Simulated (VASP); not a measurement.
# LiBH4 (P1) in VASP: a series of runs, part 2 of 2

VASP 6.6.1. Earlier steps stand in the parts before.

## Step 3: Single point, r2SCAN+D3(BJ)

Contents of POSCAR:

```
LiBH4
1.0
    0.0000000000      0.0000000000      5.3977380000
    6.5783880000     -2.7065700000      2.6988690000
    6.5783880000      2.7065700000      2.6988690000
Li B H
4 4 16
Direct
    0.0449406193     -0.0286366700      0.0108967616
    0.7364146334      0.2664784612      0.2345561388
    0.5298248157      0.4785985260      0.4922320179
    0.2716754735      0.7442373585      0.7483015431
    0.1384146572      0.8853842937      0.3527913809
    0.8556205638      0.6333272188      0.1333955710
    0.6156234331      0.3955189495      0.8606094515
    0.3585320215      0.1037510734      0.6599162566
    0.3471728974      0.8320915459      0.4244168875
    0.0707493261      0.7245253064      0.0082681987
    0.5354051201      0.2146964210      0.9226034768
    0.1828418385      0.2698819283      0.6444150089
    0.4481320081      0.4324204015      0.0027621994
    0.3396791585      0.1364341221      0.4785645676
    0.1589260935      0.1089607136      0.1197123291
    0.9002468458      0.4232847186      0.3683073857
    0.8441528744      0.3194956454      0.9129035381
    0.5858627739      0.1434544553      0.6191487843
    0.1381337671      0.7016432167      0.3765084521
    0.6709118477      0.7880809177      0.1337102567
    0.9383719786      0.9029940295      0.4889275173
    0.8029635106      0.6016954491      1.0147643888
    0.6266824634      0.6021548719      0.6205914909
    0.3446241611      0.8764274696      0.8786073504
```

Contents of INCAR.step1:

```
SYSTEM = LiBH4
ALGO = Normal
EDIFF = 1E-4
ENCUT = 520
GGA = PE
ISMEAR = -1
LASPH = .True.
LCHARG = .False.
LREAL = Auto
LWAVE = .True.
NBANDS = 38
NELM = 100
PREC = Accurate
SIGMA = 0.05
```

Contents of INCAR.step2:

```
SYSTEM = LiBH4
ALGO = Normal
EDIFF = 1E-6
ENCUT = 520
ISIF = 2
ISMEAR = -1
ISTART = 1
IVDW = 12
LASPH = .True.
LCHARG = .True.
LELF = .True.
LMIXTAU = .True.
LREAL = Auto
LVHAR = .True.
LWAVE = .False.
METAGGA = R2SCAN
NBANDS = 38
NELM = 100
PREC = Accurate
SIGMA = 0.05
VDW_A1 = 0.49484001
VDW_A2 = 5.73083694
VDW_S6 = 1.0
VDW_S8 = 0.78981345
```

Contents of KPOINTS:

```
k-points
0
Gamma
  2 2 2
  0 0 0
```

Potentials or basis: VASP PAW PBE potentials, release 64 (Li_sv, B, H).

Started as:

```sh
> cat potpaw_PBE.64/Li_sv/POTCAR potpaw_PBE.64/B/POTCAR potpaw_PBE.64/H/POTCAR > POTCAR
> cp INCAR.step1 INCAR
> mpirun -np 1 vasp_std > vasp.out
> cp INCAR.step2 INCAR
> mpirun -np 1 vasp_std > vasp.out
```

OUTCAR:

```text
SYSTEM = LiBH4
   EDIFF = 1E-6
   ENCUT = 520
   ISIF = 2
   ISMEAR = -1
   ISTART = 1
   IVDW = 12
   LASPH = .True.
   LREAL = Auto
   METAGGA = R2SCAN
   NELM = 100
   PREC = Accurate
 IVDW          = 12

 ion  position               nearest neighbor table
   1  0.045  0.971  0.011-   8 2.24   5 2.37
   2  0.736  0.266  0.235-
   3  0.530  0.479  0.492-   6 2.28
   4  0.272  0.744  0.748-   7 2.34
[... 530 lines left out ...]
  -------------------------------------------------------------------------------------
  Total      -5.53634    -1.33357    -0.63172    -0.18049     0.15964     0.31983
  in kB     -46.14802   -11.11594    -5.26566    -1.50446     1.33068     2.66595
  external pressure =      -20.84 kB  Pullay stress =        0.00 kB

 VOLUME and BASIS-vectors are now :
 -----------------------------------------------------------------------------
  energy-cutoff  :      520.00
  volume of cell :      192.21
      direct lattice vectors                 reciprocal lattice vectors
     0.000000000  0.000000000  5.397738000    -0.076006462  0.000000000  0.185262790
     6.578388000 -2.706570000  2.698869000     0.076006462 -0.184735662  0.000000000
     6.578388000  2.706570000  2.698869000     0.076006462  0.184735662  0.000000000

 POSITION                                       TOTAL-FORCE (eV/Angst)
 -----------------------------------------------------------------------------------
      6.46169     -2.59957      2.89357         0.546522      0.022112     -0.351567
      3.29600     -0.08640      5.32720        -0.175398      0.254987      0.012257
      6.38650      0.03690      5.48000         0.567514      0.158019     -0.067520
      9.81850      0.01100      5.49460        -0.117743     -0.516362     -0.194309
      8.14520     -1.44150      4.08880         0.135777     -0.086001      0.187558
      5.04380     -1.35310      6.68770        -0.003589      0.373370      0.252617
[... 16 lines left out ...]
      8.04370      0.04990      6.68270         0.244835      0.489399      0.158078
     11.54530      0.00590      6.59680        -0.154746     -0.319607      0.369674
 -----------------------------------------------------------------------------------
    total drift:                                0.049251     -0.000063     -0.033059

  FREE ENERGIE OF THE ION-ELECTRON SYSTEM (eV)
  ---------------------------------------------------
  free  energy   TOTEN  =      -102.9748242275 eV

  energy  without entropy=     -102.9748242275  energy(sigma->0) =     -102.97482423
```

OUTCAR.step1:

```text
SYSTEM = LiBH4
   EDIFF = 1E-4
   ENCUT = 520
   GGA = PE
   ISMEAR = -1
   LASPH = .True.
[... 556 lines left out ...]
      5.04380     -1.35310      6.68770         0.023821      0.408355      0.194950
[... 16 lines left out ...]
      8.04370      0.04990      6.68270         0.216399      0.359145      0.151421
     11.54530      0.00590      6.59680        -0.158605     -0.176178      0.356942
 -----------------------------------------------------------------------------------
    total drift:                               -0.000114      0.001421     -0.002175

  FREE ENERGIE OF THE ION-ELECTRON SYSTEM (eV)
  ---------------------------------------------------
  free  energy   TOTEN  =       -95.4945247134 eV

  energy  without entropy=      -95.4945247133  energy(sigma->0) =      -95.49452471
```

OSZICAR.step1:

```text
N       E                     dE             d eps       ncg     rms          rms(c)
DAV:   1     0.134476654262E+03    0.13448E+03   -0.15438E+04   608   0.974E+02
DAV:   2    -0.797463421057E+02   -0.21422E+03   -0.20192E+03   704   0.226E+02
DAV:   3    -0.102582519673E+03   -0.22836E+02   -0.22689E+02   930   0.590E+01
DAV:   4    -0.104683373155E+03   -0.21009E+01   -0.20827E+01   952   0.171E+01
DAV:   5    -0.104879625655E+03   -0.19625E+00   -0.19623E+00   856   0.394E+00    0.146E+01
DAV:   6    -0.971406212538E+02    0.77390E+01   -0.77252E+00   710   0.952E+00    0.764E+00
DAV:   7    -0.954896119176E+02    0.16510E+01   -0.41056E+00   786   0.655E+00    0.257E+00
DAV:   8    -0.954857253088E+02    0.38866E-02   -0.84452E-01   878   0.317E+00    0.575E-01
DAV:   9    -0.954870819441E+02   -0.13566E-02   -0.47702E-02   848   0.804E-01    0.338E-01
DAV:  10    -0.954942396558E+02   -0.71577E-02   -0.10040E-02   706   0.414E-01    0.674E-02
DAV:  11    -0.954944372527E+02   -0.19760E-03   -0.63334E-04   872   0.119E-01    0.342E-02
DAV:  12    -0.954945247134E+02   -0.87461E-04   -0.96773E-05   640   0.487E-02
   1 F= -.95494525E+02 E0= -.95494525E+02  d E =-.636842E-10
```

Run time: 7.9 min. Hardware: 1 thread of Intel Xeon Platinum 8488C (Sapphire Rapids), shared host; peak memory 0.44 GiB.

Results:

| Property | Result |
| --- | --- |
| Free energy | -102.9748 eV |
| Largest force | 1.216 eV/Å |
| Band gap on the k mesh | 5.24 eV, indirect (least direct gap 5.48 eV) |
| Dispersion energy per atom | -0.040 eV |

Forces in eV/Å, atoms in the order of the input:
```
Li   0.547  0.022 -0.352
Li  -0.175  0.255  0.012
Li   0.568  0.158 -0.068
Li  -0.118 -0.516 -0.194
B    0.136 -0.086  0.188
B   -0.004  0.373  0.253
B   -0.335  0.642 -0.472
B   -0.405 -0.911  0.696
H    0.055 -0.176 -0.528
H    0.451  0.555 -0.851
H    0.507 -0.781  0.697
H   -0.236  0.286  0.215
H   -0.873 -0.018  0.500
H    0.163  0.402  0.079
H   -0.182  0.663 -0.268
H   -0.366 -0.668 -0.279
H    0.298 -0.088 -0.372
H   -0.034  0.063 -0.434
H    0.735 -0.504  0.017
H   -0.556 -0.021  0.396
H   -0.500  0.119  0.211
H    0.236  0.061  0.027
H    0.245  0.489  0.158
H   -0.155 -0.320  0.370
```

Caveat: the k mesh is coarse (spacing up to 0.63 Å⁻¹), so the values aren't converged; the cutoff is under 1.25 times the usual one of these potentials, so pressure, stress and relaxed cells hold a basis-set (Pulay) error; the PAW data sets were made with another functional, which shifts forces and pressure a little. A k mesh can miss the band edges.

## Step 4: Single point, r2SCAN+D3(BJ)

Contents of POSCAR:

```
LiBH4
1.0
    0.0000000000      0.0000000000      5.3977380000
    6.5783880000     -2.7065700000      2.6988690000
    6.5783880000      2.7065700000      2.6988690000
Li B H
4 4 16
Direct
    0.0559861032     -0.0397469002      0.0193315644
    0.7287062729      0.2738514223      0.2275936126
    0.5386315050      0.4692157057      0.4945614385
    0.2865174542      0.7408073549      0.7447237509
    0.1472921030      0.8827148909      0.3513412335
    0.8475648864      0.6386755293      0.1369704192
    0.6111790085      0.3943194481      0.8640283417
    0.3575391699      0.1069083896      0.6608936920
    0.3506934724      0.8181243921      0.4250069039
    0.0377019068      0.7338635360     -0.0182322901
    0.5205881309      0.2296804630      0.9378092016
    0.1680688504      0.2461408187      0.6610571149
    0.4719269206      0.4437480412     -0.0141747171
    0.3298368988      0.1210417779      0.5008582985
    0.1523548974      0.1019471440      0.1351626160
    0.9179717035      0.4432112886      0.3535036513
    0.8241881056      0.3078114482      0.9359126982
    0.5794493659      0.1396320031      0.6217551331
    0.1456592012      0.7040842882      0.3785061580
    0.6675776710      0.7936638858      0.1183072536
    0.9230295951      0.9069467771      0.4567459695
    0.7714140470      0.6105905417      1.0259502036
    0.6241570669      0.6018129408      0.6362107210
    0.3686332964      0.8780860578      0.8734676663
```

Contents of INCAR.step1:

```
SYSTEM = LiBH4
PREC = Accurate
ENCUT = 520
ISMEAR = -1
SIGMA = 0.05
LREAL = Auto
LASPH = .True.
NELM = 100
NBANDS = 38
GGA = PE
ALGO = Normal
EDIFF = 1E-4
LWAVE = .True.
LCHARG = .False.
```

Contents of INCAR.step2:

```
SYSTEM = LiBH4
PREC = Accurate
ENCUT = 520
EDIFF = 1E-6
ISMEAR = -1
SIGMA = 0.05
LREAL = Auto
LASPH = .True.
NELM = 100
ALGO = Normal
ISIF = 2
LWAVE = .False.
LCHARG = .False.
METAGGA = R2SCAN
LMIXTAU = .True.
IVDW = 12
VDW_S6 = 1.0
VDW_S8 = 0.78981345
VDW_A1 = 0.49484001
VDW_A2 = 5.73083694
NBANDS = 38
ISTART = 1
```

Contents of KPOINTS:

```
Automatic mesh
0
Gamma
  2 2 2
  0 0 0
```

Potentials or basis: VASP PAW PBE potentials, release 64 (Li_sv, B, H).

Started as:

```sh
> cat potpaw_PBE.64/Li_sv/POTCAR potpaw_PBE.64/B/POTCAR potpaw_PBE.64/H/POTCAR > POTCAR
> cp INCAR.step1 INCAR
> mpirun -np 1 vasp_std > vasp.out
> cp INCAR.step2 INCAR
> mpirun -np 1 vasp_std > vasp.out
```

OUTCAR:

```text
SYSTEM = LiBH4
   PREC = Accurate
   ENCUT = 520
   EDIFF = 1E-6
   ISMEAR = -1
   LREAL = Auto
   LASPH = .True.
   NELM = 100
   ISIF = 2
   METAGGA = R2SCAN
   IVDW = 12
   ISTART = 1
 IVDW          = 12

 ion  position               nearest neighbor table
   1  0.056  0.960  0.019-   8 2.22   5 2.33
   2  0.729  0.274  0.228-
   3  0.539  0.469  0.495-   6 2.22
   4  0.287  0.741  0.745-  13 1.73   7 2.26
   5  0.147  0.883  0.351-  15 1.18   9 1.18  19 1.22  21 1.23   1 2.33
   6  0.848  0.639  0.137-  10 1.17  20 1.18  16 1.21  22 1.23   3 2.22
   7  0.611  0.394  0.864-  11 1.15  13 1.18  23 1.19  17 1.19   4 2.26
   8  0.358  0.107  0.661-  12 1.18  18 1.20  14 1.20  24 1.20   1 2.22
   9  0.351  0.818  0.425-   5 1.18
  10  0.038  0.734  0.982-   6 1.17
  11  0.521  0.230  0.938-   7 1.15
  12  0.168  0.246  0.661-   8 1.18
  13  0.472  0.444  0.986-   7 1.18   4 1.73
  14  0.330  0.121  0.501-   8 1.20
  15  0.152  0.102  0.135-   5 1.18
  16  0.918  0.443  0.354-   6 1.21
  17  0.824  0.308  0.936-   7 1.19
  18  0.579  0.140  0.622-   8 1.20
  19  0.146  0.704  0.379-   5 1.22
[... 223 lines left out ...]
 Fermi energy:        -1.5577860614

 k-point     1 :       0.0000    0.0000    0.0000
  band No.  band energies     occupation
      1     -47.9594      2.00000
      2     -47.8613      2.00000
      3     -47.8157      2.00000
      4     -47.5700      2.00000
      5     -10.9826      2.00000
      6     -10.1449      2.00000
[... 269 lines left out ...]
     31       8.2823      0.00000
     32       8.4586      0.00000
 [bands above 32 left out]

------------------------ aborting loop because EDIFF is reached ----------------------------------------

 Edisp (eV)   -0.95144

 E8    (eV) :    -0.2122

  FORCE on cell =-STRESS in cart. coord.  units (eV):
  Direction    XX          YY          ZZ          XY          YZ          ZX
  --------------------------------------------------------------------------------------
  -------------------------------------------------------------------------------------
  Total       2.57395     4.90376     4.77824     0.26882    -1.71301     0.20276
  in kB      21.45506    40.87511    39.82884     2.24077   -14.27874     1.69009
  external pressure =       34.05 kB  Pullay stress =        0.00 kB

 VOLUME and BASIS-vectors are now :
 -----------------------------------------------------------------------------
  energy-cutoff  :      520.00
  volume of cell :      192.21
      direct lattice vectors                 reciprocal lattice vectors
     0.000000000  0.000000000  5.397738000    -0.076006462  0.000000000  0.185262790
     6.578388000 -2.706570000  2.698869000     0.076006462 -0.184735662  0.000000000
     6.578388000  2.706570000  2.698869000     0.076006462  0.184735662  0.000000000

 POSITION                                       TOTAL-FORCE (eV/Angst)
 -----------------------------------------------------------------------------------
      6.44409     -2.54667      2.94597         0.372397      0.128886     -0.298679
      3.29870     -0.12520      5.28670        -0.123884      0.236974      0.048998
      6.34010      0.06860      5.50850         0.645784      0.061035     -0.053487
      9.77240      0.01060      5.55580        -0.015392     -0.513075     -0.189705
      8.11810     -1.43820      4.12560         0.288606      0.190942     -0.952336
      5.10250     -1.35790      6.66830        -1.280413      0.190257     -0.692412
[... 16 lines left out ...]
      8.14420      0.09310      6.71030        -0.435636     -0.359699      0.181846
     11.52240     -0.01250      6.71700        -0.013734      0.246156     -0.049345
 -----------------------------------------------------------------------------------
    total drift:                                0.013224      0.006788      0.039494

  FREE ENERGIE OF THE ION-ELECTRON SYSTEM (eV)
  ---------------------------------------------------
  free  energy   TOTEN  =      -102.5175113377 eV

  energy  without entropy=     -102.5175113376  energy(sigma->0) =     -102.51751134
```

Wall time 13 min (1 thread of Intel Xeon Platinum 8488C (Sapphire Rapids), shared host); peak memory 0.44 GiB.

What came out:

```yaml
Free_energy: -102.5175 eV
Largest_force: 1.582 eV/Å
Band_gap_on_the_k_mesh: 5.52 eV, indirect (least direct gap 5.77 eV)
Dispersion_energy_per_atom: -0.040 eV
```

Forces in eV/Å, atoms in the order of the input:
```
Li   0.372  0.129 -0.299
Li  -0.124  0.237  0.049
Li   0.646  0.061 -0.053
Li  -0.015 -0.513 -0.190
B    0.289  0.191 -0.952
B   -1.280  0.190 -0.692
B    0.406 -0.113  1.082
B   -0.917  0.326  0.204
H    0.775  0.147  0.281
H    0.404 -0.533  0.787
H   -1.192  0.358 -0.976
H    0.667 -0.310  0.125
H    1.095  0.484 -0.288
H   -0.585 -0.251 -0.091
H   -0.702 -0.712  0.098
H   -0.071  0.144 -0.286
H   -0.247 -0.029  0.491
H    0.174 -0.487  0.405
H   -0.381 -0.317 -0.342
H    0.901 -0.208  0.068
H    0.295  0.762  0.513
H   -0.061  0.557 -0.065
H   -0.436 -0.360  0.182
H   -0.014  0.246 -0.049
```

Levels at points of the mesh, in eV from the valence-band top:
```
           k point  band 16  band 17  band 18  band 19  band 20  band 21  band 22  band 23  band 24  band 25
(0.00, 0.00, 0.00)    -1.41    -1.11    -0.85    -0.49    -0.12     6.19     6.51     6.82     7.53     8.05
(0.50, 0.00, 0.00)    -1.47    -1.03    -0.79    -0.70    -0.42     6.78     7.43     7.63     7.80     8.13
(0.50, 0.50, 0.50)    -1.25    -1.16    -0.97    -0.75    -0.45     6.87     7.53     7.64     7.76     8.18
(0.00, 0.50, 0.00)    -1.39    -1.23    -1.08    -1.01    -0.42     7.11     7.37     7.69     8.09     8.20
(0.00, 0.00, 0.50)    -1.43    -1.24    -1.23    -0.72    -0.56     7.26     7.61     7.69     8.03     8.14
(0.50, 0.50, 0.00)    -1.13    -0.96    -0.51    -0.38     0.00     6.72     7.86     7.91     8.39     8.57
(0.50, 0.00, 0.50)    -1.20    -0.93    -0.47    -0.40     0.00     6.91     7.74     7.92     8.15     8.75
(0.00, 0.50, 0.50)    -1.45    -1.36    -0.93    -0.78    -0.25     5.52     5.87     6.87     7.46     7.81
```

Caveat: the k mesh is coarse (spacing up to 0.63 Å⁻¹), so the values aren't converged; the cutoff is under 1.25 times the usual one of these potentials, so pressure, stress and relaxed cells hold a basis-set (Pulay) error; the PAW data sets were made with another functional, which shifts forces and pressure a little. A k mesh can miss the band edges.

## Step 5: Single point, r2SCAN+D3(BJ)

Contents of POSCAR:

```
LiBH4
1.0
    0.0000000000      0.0000000000      5.3977380000
    6.5783880000     -2.7065700000      2.6988690000
    6.5783880000      2.7065700000      2.6988690000
Li B H
4 4 16
Direct
    0.0157450481     -0.0421512549      0.0313735385
    0.7044195041      0.2492020170      0.2231173415
    0.5153579007      0.5066866794      0.4974498963
    0.2142901093      0.7590771043      0.7306647595
    0.1020277107      0.8971478169      0.3891247471
    0.9078955698      0.6345117269      0.1294444277
    0.6192504740      0.3948100709      0.8406141698
    0.4119002770      0.0813276890      0.6546732888
    0.3088613942      0.9332712454      0.3367967408
    0.1667288080      0.6011725118      0.1246283987
    0.5888134271      0.2424732022      0.8485539613
    0.2243458027      0.2109210043      0.6597178209
    0.4731768284      0.3158560539      0.0422255917
    0.3560090545      0.0466512998      0.5472479959
   -0.0089241570      0.1150796196      0.2058956710
    0.8410473146      0.4824732238      0.3678262721
    0.8328152836      0.3242398554      0.9060463485
    0.6062429490      0.2155727966      0.5072334593
    0.0691229798      0.7519995080      0.3759515949
    0.8116447147      0.8659066345     -0.0193466566
    0.9906619820      0.8189073515      0.5957097249
    0.8263588523      0.6010009666      1.0183927207
    0.5893262378      0.6405824589      0.6568022500
    0.4478322168      0.8759945121      0.8720781160
```

Contents of INCAR.step1:

```
ALGO = Normal ; EDIFF = 1E-4
ENCUT = 520 ; GGA = PE
ISMEAR = -1 ; LASPH = True
LCHARG = False ; LREAL = Auto
LWAVE = True ; NBANDS = 38
NELM = 100 ; PREC = Accurate
SIGMA = 0.05
```

Contents of INCAR.step2:

```
ALGO = Normal ; EDIFF = 1E-7
ENCUT = 520 ; ISIF = 2
ISMEAR = -1 ; ISTART = 1
IVDW = 12 ; LASPH = True
LCHARG = False ; LMIXTAU = True
LREAL = Auto ; LWAVE = False
METAGGA = R2SCAN ; NBANDS = 38
NELM = 100 ; PREC = Accurate
SIGMA = 0.05 ; VDW_A1 = 0.49484001
VDW_A2 = 5.73083694 ; VDW_S6 = 1.0
VDW_S8 = 0.78981345
```

Contents of KPOINTS:

```
k-points
0
Gamma
  2 2 2
```

Started as:

```sh
> cat potpaw_PBE.64/Li_sv/POTCAR potpaw_PBE.64/B/POTCAR potpaw_PBE.64/H/POTCAR > POTCAR
> cp INCAR.step1 INCAR
> mpirun -np 1 vasp_std > vasp.out
> cp INCAR.step2 INCAR
> mpirun -np 1 vasp_std > vasp.out
```

It took 6.8 min on 1 thread of Intel Xeon Platinum 8488C (Sapphire Rapids), shared host; peak memory 0.46 GiB.

It converged, with:

```
Free energy                : -101.8801 eV
Largest force              : 3.499 eV/Å
Band gap on the k mesh     : 5.62 eV, indirect (least direct gap 6.14 eV)
Dispersion energy per atom : -0.040 eV
```

Forces in eV/Å, atoms in the order of the input:
```
Li   0.140 -0.432  0.460
Li   0.788 -0.138 -0.589
Li   0.049 -0.081 -0.505
Li   0.474  0.762  0.908
B   -1.027 -0.500 -3.307
B   -1.295  0.100  0.657
B    1.217  0.475  0.498
B   -0.439 -0.689  1.198
H   -0.556 -0.306  2.814
H   -0.134 -0.376 -1.750
H   -0.837 -0.496 -0.426
H    1.594 -0.687 -0.907
H    0.717 -0.099 -0.566
H   -0.943 -0.506 -0.419
H   -0.384  0.437  0.911
H    0.013 -0.270 -0.023
H   -0.432 -0.407  0.515
H    0.191  0.871 -0.644
H    0.296  0.294  0.661
H    0.713  0.009  0.058
H    0.253  0.243 -0.965
H    0.248  0.721  1.081
H   -0.686  0.378 -0.239
H    0.040  0.698  0.578
```

Levels at points of the mesh, in eV from the valence-band top:
```tsv
k point	band 17	band 18	band 19	band 20	band 21	band 22	band 23	band 24
(0.00, 0.00, 0.00)	-0.97	-0.61	-0.50	-0.15	6.23	6.29	6.78	7.65
(0.50, 0.00, 0.00)	-1.14	-0.98	-0.65	-0.47	7.10	7.53	7.77	7.91
(0.50, 0.50, 0.50)	-1.41	-0.92	-0.58	-0.24	6.78	7.52	7.64	7.81
(0.00, 0.50, 0.00)	-1.07	-0.96	-0.74	-0.43	7.05	7.42	7.59	8.10
(0.00, 0.00, 0.50)	-1.03	-0.93	-0.78	-0.41	6.87	7.48	7.65	8.14
(0.50, 0.50, 0.00)	-0.70	-0.49	-0.41	-0.06	6.97	7.76	7.99	8.12
(0.50, 0.00, 0.50)	-0.73	-0.46	-0.37	0.00	6.78	7.49	7.93	8.48
(0.00, 0.50, 0.50)	-0.98	-0.82	-0.69	-0.53	5.62	5.74	7.00	7.47
```

Caveat: the k mesh is coarse (spacing up to 0.63 Å⁻¹), so the values aren't converged; the cutoff is under 1.25 times the usual one of these potentials, so pressure, stress and relaxed cells hold a basis-set (Pulay) error; the PAW data sets were made with another functional, which shifts forces and pressure a little. r2SCAN opens gaps a little over a GGA but as a rule still falls short of measured ones.
